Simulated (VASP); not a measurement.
# ReOs (P-6m2) in VASP: notebook

ReOs is run at these levels: r2SCAN; tasks: single point.

Everything below comes from runs of VASP 6.6.1. Logs are shortened: lines on timing, memory, paths and dates and some standing lists are left out, and cuts for length are marked.

## (1) The cell of the first run

Symmetry: P-6m2, No. 187, hexagonal system. Conventional cell: a = 2.836 Å, b = 2.836 Å, c = 4.291 Å, α = 90.00°, β = 90.00°, γ = 120.00°. Re (site symmetry -6m2) has 6 Os at 2.70 Å and 6 Re at 2.84 Å within 3.6 Å. Os (site symmetry -6m2) has 6 Re at 2.70 Å and 6 Os at 2.84 Å within 3.6 Å.

## (2) Single point, r2SCAN (biaxial strain in the a-b plane: +3.0 %, then relaxed in part)

Input file POSCAR:

```
ReOs
1.0
    2.8358205737      0.0000000000      0.0000000000
   -1.4179102868      2.4558926574      0.0000000000
    0.0000000000      0.0000000000      4.2910022043
Re Os
1 1
Direct
    0.6666666667      0.3333333333      0.5000000000
    0.0000000000      0.0000000000      0.0000000000
```

Input file INCAR.step1:

```
  PREC = Accurate
  ENCUT = 520
  ISMEAR = 0
  SIGMA = 0.1
  LREAL = False
  LASPH = True
  NELM = 100
  NBANDS = 14
  GGA = PE
  ALGO = Normal
  EDIFF = 1E-4
  LWAVE = True
  LCHARG = False
```

Input file INCAR.step2:

```
  PREC = Accurate
  ENCUT = 520
  EDIFF = 1E-6
  ISMEAR = 0
  SIGMA = 0.1
  LREAL = False
  LASPH = True
  NELM = 100
  ALGO = Normal
  ISIF = 2
  LWAVE = False
  LCHARG = False
  METAGGA = R2SCAN
  LMIXTAU = True
  NBANDS = 14
  ISTART = 1
```

Input file KPOINTS:

```
regular mesh
0
Gamma
  18 18 10
```

Potentials or basis: VASP PAW PBE potentials, release 64 (Re, Os).

Run with:

```bash
cat potpaw_PBE.64/Re/POTCAR potpaw_PBE.64/Os/POTCAR > POTCAR
cp INCAR.step1 INCAR
mpirun -np 1 vasp_std > vasp.out
cp INCAR.step2 INCAR
mpirun -np 1 vasp_std > vasp.out
```

OUTCAR:

```text
PREC = Accurate
   ENCUT = 520
   EDIFF = 1E-6
   ISMEAR = 0
   LREAL = False
   LASPH = True
   NELM = 100
   ISIF = 2
   METAGGA = R2SCAN
   ISTART = 1

 ion  position               nearest neighbor table
   1  0.667  0.333  0.500-   2 2.70   2 2.70   2 2.70   2 2.70   2 2.70   2 2.70
   2  0.000  0.000  0.000-   1 2.70   1 2.70   1 2.70   1 2.70   1 2.70   1 2.70

  LATTYP: Found a hexagonal cell.
 ALAT       =     2.8358205737
 C/A-ratio  =     1.5131430543

  Lattice vectors:

 A1 = (   2.8358205737,   0.0000000000,   0.0000000000)
 A2 = (  -1.4179102868,   2.4558926574,   0.0000000000)
 A3 = (   0.0000000000,   0.0000000000,   4.2910022043)

Analysis of symmetry for initial positions (statically):
=====================================================================
 Subroutine PRICEL returns:
 Original cell was already a primitive cell.

 Routine SETGRP: Setting up the symmetry group for a
 hexagonal supercell.

 Subroutine GETGRP returns: Found 12 space group operations
 (whereof 12 operations were pure point group operations)
 out of a pool of 24 trial point group operations.

The static configuration has the point symmetry D_3h.

Analysis of symmetry for dynamics (positions and initial velocities):
=====================================================================
 Subroutine PRICEL returns:
 Original cell was already a primitive cell.

 Routine SETGRP: Setting up the symmetry group for a
 hexagonal supercell.

 Subroutine GETGRP returns: Found 12 space group operations
 (whereof 12 operations were pure point group operations)
 out of a pool of 24 trial point group operations.

The dynamic configuration has the point symmetry D_3h.

 Subroutine INISYM returns: Found 12 space group operations
 (whereof 12 operations are pure point group operations),
 and found     1 'primitive' translations

----------------------------------------------------------------------------------------

                                     Primitive cell

  volume of cell :      29.8846

  direct lattice vectors                    reciprocal lattice vectors
     2.835820574  0.000000000  0.000000000     0.352631619  0.203591960  0.000000000
    -1.417910287  2.455892657  0.000000000     0.000000000  0.407183920  0.000000000
     0.000000000  0.000000000  4.291002204     0.000000000  0.000000000  0.233045790

  length of vectors
     2.835820574  2.835820574  4.291002204     0.407183920  0.407183920  0.233045790

  position of ions in fractional coordinates (direct lattice)
     0.666666667  0.333333333  0.500000000
     0.000000000  0.000000000  0.000000000

  ion indices of the primitive-cell ions
   primitive index   ion index
                 1           1
                 2           2

----------------------------------------------------------------------------------------

 KPOINTS: regular mesh

Automatic generation of k-mesh.
 Grid dimensions read from file:
 generate k-points for:   18   18   10

 Generating k-lattice:

  Cartesian coordinates                     Fractional coordinates (reciprocal lattice)
     0.019590645  0.011310664  0.000000000     0.055555556  0.000000000  0.000000000
     0.000000000  0.022621329  0.000000000     0.000000000  0.055555556  0.000000000
     0.000000000  0.000000000  0.023304579     0.000000000  0.000000000  0.100000000

  Length of vectors
     0.022621329  0.022621329  0.023304579

  Shift w.r.t. Gamma in fractional coordinates (k-lattice)
     0.000000000  0.000000000  0.000000000

 Subroutine IBZKPT returns following result:
 ===========================================

 Found    222 irreducible k-points:

 Following reciprocal coordinates:
            Coordinates               Weight
  0.000000  0.000000  0.000000      1.000000
  0.055556  0.000000  0.000000      6.000000
  0.111111  0.000000  0.000000      6.000000
  0.166667  0.000000  0.000000      6.000000
  0.222222 -0.000000  0.000000      6.000000
  0.277778 -0.000000  0.000000      6.000000
[... 16 lines left out ...]
  0.333333  0.111111  0.000000     12.000000
  0.388889  0.111111  0.000000     12.000000
 [... further k-points ...]
   k-points           NKPTS =    222   k-points in BZ     NKDIM =    222   number of bands    NBANDS=     14
   number of dos      NEDOS =    301   number of ions     NIONS =      2
   total plane-waves  NPLWV =  18432
   dimension x,y,z NGX =    24 NGY =   24 NGZ =   32
   dimension x,y,z NGXF=    48 NGYF=   48 NGZF=   64
   ions per type =               1   1
   NGX,Y,Z   is equivalent  to a cutoff of  14.07, 14.07, 12.40 a.u.
   NGXF,Y,Z  is equivalent  to a cutoff of  28.14, 28.14, 24.80 a.u.
 SYSTEM =  unknown system
   PREC   = accura    normal or accurate (medium, high low for compatibility)
   ISTART =      1    job   : 0-new  1-cont  2-samecut
   ICHARG =      0    charge: 1-file 2-atom 10-const
   ISPIN  =      1    spin polarized calculation?
   LNONCOLLINEAR =      F non collinear calculations
   LSORBIT =      F    spin-orbit coupling
   LASPH  =      T    aspherical Exc in radial PAW
   ENCUT  =  520.0 eV  38.22 Ry    6.18 a.u.   5.27  5.27  7.98*2*pi/ulx,y,z
   NELM   =    100;   NELMIN=  2; NELMDL=  0     # of ELM steps
   EDIFF  = 0.1E-05   stopping-criterion for ELM
   LREAL  =      F    real-space projection
   EDIFFG = 0.1E-04   stopping-criterion for IOM
   NSW    =      0    number of steps for IOM
   IBRION =     -1    ionic relax: 0-MD 1-quasi-New 2-CG
   NFREE  =      0    steps in history (QN), initial steepest desc. (CG)
   ISIF   =      2    stress and relaxation
   ISYM   =      2    0-nonsym 1-usesym 2-fastsym
   POTIM  = 0.5000    time-step for ionic-motion
   TEBEG  =    0.0;   TEEND  =   0.0 temperature during run
   PSTRESS=    0.0 pullay stress
   NELECT =      15.0000    total number of electrons
   NUPDOWN=      -1.0000    fix difference up-down
   EMIN   =  10.00;   EMAX   =-10.00  energy-range for DOS
   EFERMI =   0.00;   METHOD = LEGACY
   ISMEAR =     0;   SIGMA  =   0.10  broadening in eV -4-tet -1-fermi 0-gaus
   EFERMI_NEDOS =   21; number of points for ismear=-14 and -15
   IALGO  =     38    algorithm
   IMIX   =      4    mixing-type and parameters
     AMIX     =   0.40;   BMIX     =  1.00
     AMIX_MAG =   1.60;   BMIX_MAG =  1.00
  volume/ion in A,a.u.               =      14.94       100.84
  Fermi-wavevector in a.u.,A,eV,Ry     =   1.301037  2.458603 23.030543  1.692697
  Thomas-Fermi vector in A             =   2.432197
   LORBIT       =      0    0 simple, 1 ext, 2 COOP (PROOUT), +10 PAW based schemes
   METAGGA = R2SCAN    functional components
   LHFCALC =     F    Hartree Fock is set to
   AEXX    =    0.0000 exact exchange contribution
   IVDW    =     0    specifies the selected vdW correction
   LEPSILON=     F    determine dielectric tensor
   LRPA    =     F    only Hartree local field effects (RPA)
 non-spin polarized calculation
 Gauss-broadening in eV      SIGMA  =   0.10
  energy-cutoff  :      520.00
  volume of cell :       29.88
 maximum number of plane-waves:       820
 NGX is ok and might be reduce to    24
   NGX = 11   NGY = 11   NGZ = 15

 number of electron      15.0000001 magnetization

 Free energy of the ion-electron system (eV)
  ---------------------------------------------------
  ext. energy  EPLUGINS =         0.00000000
  ---------------------------------------------------
  free energy    TOTEN  =      -105.52007183 eV

  energy without entropy =     -105.51456019  energy(sigma->0) =     -105.51731601

 E-fermi :   7.8472     XC(G=0): -14.9229

 val. band max:        7.8344395288   @ k =   0.3889   0.0556   0.5000
 cond. band min:       7.8833855831   @ k =   0.2222   0.1111   0.2000
 fundamental gap:      0.0489460543
 Fermi energy:         7.8471717368

 k-point     1 :       0.0000    0.0000    0.0000
  band No.  band energies     occupation
      1      -2.6371      2.00000
      2       0.7953      2.00000
      3       5.3962      2.00000
      4       5.3962      2.00000
      5       6.4107      2.00000
      6       6.6358      2.00000
      7       6.6358      2.00000
      8       6.6985      2.00000
      9       6.6985      2.00000
     10       8.8133      0.00000
     11      10.4703      0.00000
     12      10.4703      0.00000
     13      18.1376      0.00000
     14      22.4282      0.00000

 k-point     2 :       0.0556    0.0000    0.0000
  band No.  band energies     occupation
      1      -2.5163      2.00000
      2       0.8973      2.00000
      3       5.2042      2.00000
      4       5.4968      2.00000
      5       6.4499      2.00000
      6       6.5030      2.00000
      7       6.5526      2.00000
      8       6.7459      2.00000
      9       6.7989      2.00000
     10       8.2301      0.00000
     11      10.5354      0.00000
     12      11.2396      0.00000
     13      18.1405      0.00000
     14      22.6753      0.00000

 k-point     3 :       0.1111    0.0000    0.0000
  band No.  band energies     occupation
      1      -2.1629      2.00000
      2       1.1833      2.00000
      3       4.7999      2.00000
      4       5.7942      2.00000
      5       6.0288      2.00000
      6       6.3059      2.00000
      7       6.3295      2.00000
      8       7.0430      2.00000
      9       7.0961      2.00000
     10       7.5278      1.99999
     11      10.7052      0.00000
     12      12.5802      0.00000
     13      18.1239      0.00000
     14      23.3428      0.00000

 k-point     4 :       0.1667    0.0000    0.0000
  band No.  band energies     occupation
      1      -1.6054      2.00000
      2       1.5801      2.00000
      3       4.3773      2.00000
      4       5.2459      2.00000
      5       6.0245      2.00000
      6       6.0722      2.00000
      7       6.2744      2.00000
      8       7.1277      2.00000
      9       7.4822      2.00000
     10       7.5773      1.99986
     11      10.9257      0.00000
     12      14.0471      0.00000
     13      18.0405      0.00000
     14      23.9764      0.00000

 k-point     5 :       0.2222   -0.0000    0.0000
  band No.  band energies     occupation
      1      -0.8977      2.00000
      2       1.9252      2.00000
      3       4.1009      2.00000
      4       4.4050      2.00000
      5       5.6941      2.00000
      6       5.9033      2.00000
      7       6.8760      2.00000
      8       6.9113      2.00000
      9       8.0296      0.00987
     10       8.2197      0.00000
     11      11.1484      0.00000
[... 276 lines left out ...]
 k-point    22 :       0.2778    0.1111    0.0000
  band No.  band energies     occupation
      1       0.8876      2.00000
      2       2.1814      2.00000
      3       2.9341      2.00000
      4       3.9318      2.00000
      5       4.9710      2.00000
      6       6.2172      2.00000
      7       6.5114      2.00000
      8       8.7586      0.00000
      9       9.2196      0.00000
     10      10.5850      0.00000
     11      11.3909      0.00000
     12      17.4522      0.00000
     13      18.9529      0.00000
     14      18.9679      0.00000

 k-point    23 :       0.3333    0.1111    0.0000
  band No.  band energies     occupation
      1       1.3869      2.00000
      2       1.9734      2.00000
      3       2.5122      2.00000
      4       4.3286      2.00000
      5       4.8388      2.00000
      6       6.3387      2.00000
      7       6.6358      2.00000
      8       9.4284      0.00000
      9      10.0177      0.00000
     10      11.4736      0.00000
     11      11.4997      0.00000
     12      16.5868      0.00000
     13      18.0074      0.00000
     14      19.5663      0.00000

 k-point    24 :       0.3889    0.1111    0.0000
  band No.  band energies     occupation
      1       1.6100      2.00000
      2       1.8534      2.00000
      3       2.2531      2.00000
      4       4.7299      2.00000
      5       4.7624      2.00000
      6       6.2229      2.00000
      7       6.9829      2.00000
      8       9.9509      0.00000
      9      10.7377      0.00000
     10      11.5221      0.00000
     11      12.3222      0.00000
     12      15.0847      0.00000
     13      18.1307      0.00000
     14      18.6238      0.00000

 [... further k-points ...]

------------------------ aborting loop because EDIFF is reached ----------------------------------------

  FORCE on cell =-STRESS in cart. coord.  units (eV):
  Direction    XX          YY          ZZ          XY          YZ          ZX
  --------------------------------------------------------------------------------------
  -------------------------------------------------------------------------------------
  Total       -3.9452777     -3.9452777     -0.0253005     -0.0000000      0.0000000     -0.0000000
  in kB     -211.5150566   -211.5150566     -1.3564155     -0.0000000      0.0000000     -0.0000000
  external PRESSURE =    -141.4621763 kB  Pullay stress =       0.0000000 kB

 VOLUME and BASIS-vectors are now :
 -----------------------------------------------------------------------------
  energy-cutoff  :      520.00
  volume of cell :       29.88
      direct lattice vectors                 reciprocal lattice vectors
     2.835820574  0.000000000  0.000000000     0.352631619  0.203591960  0.000000000
    -1.417910287  2.455892657  0.000000000     0.000000000  0.407183920  0.000000000
     0.000000000  0.000000000  4.291002204     0.000000000  0.000000000  0.233045790

 POSITION                                       TOTAL-FORCE (eV/Angst)
 -----------------------------------------------------------------------------------
      1.41791      0.81863      2.14550        -0.000000     -0.000000      0.000000
      0.00000      0.00000      0.00000         0.000000      0.000000      0.000000
 -----------------------------------------------------------------------------------
    total drift:                                0.000000     -0.000000      0.000000

  FREE ENERGIE OF THE ION-ELECTRON SYSTEM (eV)
  ---------------------------------------------------
  free  energy   TOTEN  =      -105.5200718295 eV

  energy  without entropy=     -105.5145601877  energy(sigma->0) =     -105.51731601
```

Run time: 4.5 min. Hardware: 1 thread of AMD EPYC 7R13 (Zen 3), shared host; peak memory 0.22 GiB.

What came out:

```
Free energy            : -105.5201 eV
Pressure               : -14.1 GPa
Band gap on the k mesh : zero (an odd number of electrons rules out a gap without spin polarisation)
```

Caveat: the cell differs from its parent crystal (biaxial strain in the a-b plane: +3.0 %, then relaxed in part); the stress differs along the axes, from -21 to -0 GPa; the PAW data sets were made with another functional, which shifts forces and pressure a little; spin-orbit coupling is left out, which moves the levels of the heavy elements.

(Continued in part 2 of 2.)

The gap in the log of VASP goes by the Fermi energy; the results here count the filled bands.